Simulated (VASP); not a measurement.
Write the native input for VASP 6.6.1 that does the following.

```
Task                   : single point
Functional             : PBEsol
Potentials or basis    : VASP PAW PBE potentials, release 64 (H, Na_pv, K_sv)
Cutoff                 : 520 eV
k mesh                 : 3 × 3 × 3
Occupations            : gaussian, width 0.01 eV
Spin                   : no spin polarisation
Dipole correction      : no
Further INCAR settings : LREAL = Auto; ALGO = Fast; EDIFF = 1e-06; NBANDS = 50
```

The structure of KNaH2 lies in POSCAR:

```
KNaH2
1.0
    0.0000000000      4.8800000000      4.8800000000
    4.8800000000      0.0000000000      4.8800000000
    4.8800000000      4.8800000000      0.0000000000
H Na K
8 4 4
Direct
    0.2500000000      0.2500000000      0.2500000000
    0.2500000000      0.2500000000      0.7500000000
    0.2500000000      0.7500000000      0.2500000000
    0.2500000000      0.7500000000      0.7500000000
    0.7500000000      0.2500000000      0.2500000000
    0.7500000000      0.2500000000      0.7500000000
    0.7500000000      0.7500000000      0.2500000000
    0.7500000000      0.7500000000      0.7500000000
    0.0000000000      0.0000000000      0.0000000000
    0.0000000000      0.0000000000      0.5000000000
    0.0000000000      0.5000000000      0.0000000000
    0.5000000000      0.5000000000      0.5000000000
    0.0000000000      0.5000000000      0.5000000000
    0.5000000000      0.0000000000      0.0000000000
    0.5000000000      0.0000000000      0.5000000000
    0.5000000000      0.5000000000      0.0000000000
```

These files were run (other wordings do the same):

INCAR

```
  PREC = Accurate
  ENCUT = 520
  EDIFF = 1E-6
  ISMEAR = 0
  SIGMA = 0.01
  LREAL = Auto
  LASPH = T
  NELM = 100
  ALGO = Fast
  ISIF = 2
  LWAVE = F
  LCHARG = T
  GGA = PS
  LELF = T
  LVHAR = T
  NBANDS = 50
```

KPOINTS

```
Automatic mesh
0
Gamma
  3 3 3
```

Potentials or basis: VASP PAW PBE potentials, release 64 (H, Na_pv, K_sv).

The run is started by

```sh
$ cat potpaw_PBE.64/H/POTCAR potpaw_PBE.64/Na_pv/POTCAR potpaw_PBE.64/K_sv/POTCAR > POTCAR
$ mpirun -np 1 vasp_std > vasp.out
```

Results of the run:

```json
{"Pressure": "6.4 GPa", "Largest force": "0.587 eV/Å", "Band gap on the k mesh": "2.28 eV, direct"}
```

Caveat: the PAW data sets were made with another functional, which shifts forces and pressure a little.

Wall time 7.2 min on 1 thread of Intel(R) Xeon(R) Platinum 8488C (Sapphire Rapids) (shared host), peak memory 0.41 GiB.
